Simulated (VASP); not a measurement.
HfMo2: single point with PBEsol

The system is HfMo2.

```xyz
6
Lattice="0.0000 3.7004 3.7004 3.7004 0.0000 3.7004 3.7004 3.7004 0.0000" Properties=species:S:1:pos:R:3 pbc="T T T"
Hf    0.0000    0.0000    0.0000
Hf    1.8502    1.8502    1.8502
Mo    4.6255    4.6255    4.6255
Mo    4.6255    2.7753    2.7753
Mo    2.7753    2.7753    4.6255
Mo    2.7753    4.6255    2.7753
```

```json
{
  "Program": "VASP 6.6.1",
  "Task": "single point",
  "Functional": "PBEsol",
  "Potentials or basis": "VASP PAW PBE potentials, release 64 (Hf_pv, Mo_sv)",
  "Cutoff": "520 eV",
  "k mesh": "5 × 5 × 5",
  "Occupations": "methfessel-paxton, width 0.1 eV",
  "Spin": "no spin polarisation",
  "Dipole correction": "no",
  "Further INCAR settings": "ALGO = Normal; EDIFF = 1e-06; NBANDS = 47"
}
```

The pressure is 8.5 GPa and the band gap on the k mesh is zero (band 38 reaches 10.45 eV, above the bottom of band 39 at 9.09 eV).

Levels at points of the mesh, in eV from the Fermi level:
```csv
k point,band 34,band 35,band 36,band 37,band 38,band 39,band 40,band 41
"(0.00, 0.00, 0.00)",-0.44,0.48,0.48,0.48,0.92,0.92,0.92,1.49
```

It took 46 s on 1 thread of Intel(R) Xeon(R) Platinum 8488C (Sapphire Rapids), with other jobs on the host, peak memory 0.25 GiB.

Caveat: the PAW data sets were made with another functional, which shifts forces and pressure a little; spin-orbit coupling is left out, which moves the levels of the heavy elements.
